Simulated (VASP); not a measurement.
# TiPd2 (I4/mmm) in VASP: further runs, part 2 of 2

VASP 6.6.1. The steps go on from the part before.

### Step 3. Single point, PBE

Input file run.py:

```python
from ase.calculators.vasp import Vasp
from ase.dft.bandgap import bandgap
from ase.spacegroup import crystal

atoms = crystal(
    ['Pd', 'Ti'],
    basis=[[0.0, 0.0, 0.343135], [0.0, 0.0, 0.0]],
    spacegroup=139,
    setting=1,
    cellpar=[3.274796, 3.274796, 8.776466, 90.0, 90.0, 90.0],
    primitive_cell=True,
)
calc = Vasp(
    directory='calc',
    xc='pbe',
    pp='PBE',
    setups='materialsproject',
    prec='Accurate',
    encut=520,
    ediff=1e-06,
    ismear=0,
    sigma=0.02,
    lreal=False,
    lasph=True,
    nelm=60,
    algo='Fast',
    isif=2,
    lwave=False,
    lcharg=True,
    lelf=True,
    lvhar=True,
    kpts=[11, 11, 11],
    gamma=True,
    nbands=22,
)
atoms.calc = calc

print('energy (eV):', atoms.get_potential_energy())
print('free energy (eV):', atoms.get_potential_energy(force_consistent=True))
print('forces (eV/A):')
print(atoms.get_forces())
print('stress (eV/A^3, Voigt):', atoms.get_stress())
print('Fermi level (eV):', calc.get_fermi_level())
gap, top, bottom = bandgap(calc)
print('band gap (eV):', gap, 'from (spin, k, band)', top, 'to', bottom)
```

Potentials or basis: VASP PAW PBE potentials, release 64 (Pd, Ti_pv).

Run with:

```
$ python run.py
```

The log of the run:

```text
energy (eV): -20.09116729
free energy (eV): -20.09157977
forces (eV/A):
[[-0.         -0.          0.03860581]
 [ 0.          0.         -0.03860581]
 [-0.         -0.          0.        ]]
stress (eV/A^3, Voigt): [ 0.00600353  0.00600353  0.01014341 -0.          0.         -0.        ]
Fermi level (eV): 8.51906036
band gap (eV): 0.0 from (spin, k, band) (None, None, None) to (None, None, None)
```

OUTCAR:

```text
ENCUT = 520.000000
   EDIFF = 1.00e-06
   GGA = PE
   PREC = Accurate
   ISIF = 2
   ISMEAR = 0
   NELM = 60
[... 830 lines left out ...]
      0.00000      0.00000      3.01151        -0.000000     -0.000000      0.038606
      0.00000      0.00000      5.76495         0.000000      0.000000     -0.038606
      0.00000      0.00000      0.00000        -0.000000     -0.000000      0.000000
 -----------------------------------------------------------------------------------
    total drift:                               -0.000000     -0.000000      0.000000

  FREE ENERGIE OF THE ION-ELECTRON SYSTEM (eV)
  ---------------------------------------------------
  free  energy   TOTEN  =       -20.0915797659 eV

  energy  without entropy=      -20.0907548211  energy(sigma->0) =      -20.09116729
```

INCAR:

```text
ENCUT = 520.000000
SIGMA = 0.020000
EDIFF = 1.00e-06
ALGO = Fast
GGA = PE
PREC = Accurate
ISIF = 2
ISMEAR = 0
NBANDS = 22
NELM = 60
LASPH = .TRUE.
LCHARG = .TRUE.
LELF = .TRUE.
LVHAR = .TRUE.
LWAVE = .FALSE.
LREAL = .FALSE.
```

It took 1.9 min on 1 thread of Intel Xeon 6975P-C (Granite Rapids), shared host; peak memory 0.33 GiB.

What came out:

```yaml
Free_energy: -20.0916 eV
Pressure: -1.2 GPa
Largest_force: 0.039 eV/Å
Band_gap_on_the_k_mesh: none (metal or under the smearing width)
```

Forces on the atoms (eV/Å):
```
Pd   0.000  0.000  0.039
Pd   0.000  0.000 -0.039
Ti   0.000  0.000  0.000
```

Stress tensor (GPa, compression positive):
```
-0.96  0.00  0.00
 0.00 -0.96  0.00
 0.00  0.00 -1.63
```

Levels at points of the mesh, in eV from the Fermi level:
```csv
k point,band 11,band 12,band 13,band 14,band 15,band 16,band 17,band 18,band 19,band 20
"(0.00, 0.00, 0.00)",-2.59,-2.33,-2.33,-1.46,-0.49,0.90,0.90,0.91,2.04,4.85
```

### Step 4. Single point, TPSS+TS, spin-orbit coupling, no magnetisation (volume scaled by 1.08)

Input file INCAR:

```
  PREC = Accurate
  ENCUT = 520
  EDIFF = 1E-7
  ISMEAR = 1
  SIGMA = 0.2
  LREAL = False
  LASPH = True
  NELM = 80
  ALGO = Normal
  ISIF = 2
  LWAVE = False
  LCHARG = True
  MAGMOM = 0 0 0 0 0 0 0 0 0
  LORBIT = 11
  LSORBIT = True
  GGA_COMPAT = False
  LMAXMIX = 4
  METAGGA = TPSS
  LMIXTAU = True
  IVDW = 2
  LVHAR = True
```

Input file KPOINTS:

```
Automatic mesh
0
Gamma
  8 8 8
```

Input file POSCAR:

```
TiPd2
1.0
   -1.6799467171      1.6799467171      4.5022637270
    1.6799467171     -1.6799467171      4.5022637270
    1.6799467171      1.6799467171     -4.5022637270
Pd Ti
2 1
Direct
    0.3431350000      0.3431350000      0.0000000000
    0.6568650000      0.6568650000      0.0000000000
    0.0000000000      0.0000000000      0.0000000000
```

Potentials or basis: VASP PAW PBE potentials, release 64 (Pd, Ti_sv).

Run with:

```
$ cat potpaw_PBE.64/Pd/POTCAR potpaw_PBE.64/Ti_sv/POTCAR > POTCAR
$ mpirun -np 1 vasp_ncl > vasp.out
```

It took 35 min on 1 thread of Intel Xeon 6975P-C (Granite Rapids), shared host; peak memory 0.72 GiB.

It converged, with:

```yaml
Free_energy: -45.4659 eV
Pressure: -20.9 GPa
Largest_force: 0.187 eV/Å
Valence_electrons_inside_the_program's_atomic_spheres: Pd 9.39; Ti 10.02
Hirshfeld_charges: Pd -0.11; Ti +0.23 e
Dispersion_energy_per_atom: -0.496 eV
```

Forces on the atoms (eV/Å):
```
Pd   0.000  0.000  0.187
Pd   0.000  0.000 -0.187
Ti   0.000  0.000  0.000
```

Stress tensor (GPa, compression positive):
```
-19.94   0.00   0.00
  0.00 -19.94   0.00
  0.00   0.00 -22.72
```

Caveat: the PAW data sets were made with another functional, which shifts forces and pressure a little.

### Step 5. For comparison

An earlier run on the cell as given: functional PBE; potentials or basis VASP PAW PBE potentials, release 64 (Pd, Ti_sv); cutoff 520 eV; k mesh 11 × 11 × 11; occupations fermi-dirac, width 0.05 eV; no spin polarisation.

- Pressure: -1.1 GPa
- Largest force: 0.029 eV/Å
- Band gap on the k mesh: none (metal or under the smearing width)

### Step 6. Summary

| level | potentials or basis | spin | cell | k mesh | smearing | gap on the mesh (eV) | pressure (GPa) | largest force (eV/Å) |
| --- | --- | --- | --- | --- | --- | --- | --- | --- |
| PBE | VASP PAW PBE potentials, release 64 (Pd, Ti_pv) | off | as given | 11 × 11 × 11 | gaussian 0.02 eV | none | -1.2 | 0.04 |
| TPSS+TS | VASP PAW PBE potentials, release 64 (Pd, Ti_sv) | SOC, no magnetisation | volume scaled by 1.08 | 8 × 8 × 8 | methfessel-paxton 0.2 eV | - | -20.9 | 0.19 |
| PBE | VASP PAW PBE potentials, release 64 (Pd, Ti_sv) | off | as given | 11 × 11 × 11 | fermi-dirac 0.05 eV | none | -1.1 | 0.03 |

Alike in all rows: task single point; cutoff (eV) 520.

Caveats: the PAW data sets were made with another functional, which shifts forces and pressure a little (some runs).

Absolute energies hang on the potentials; compare differences alone.
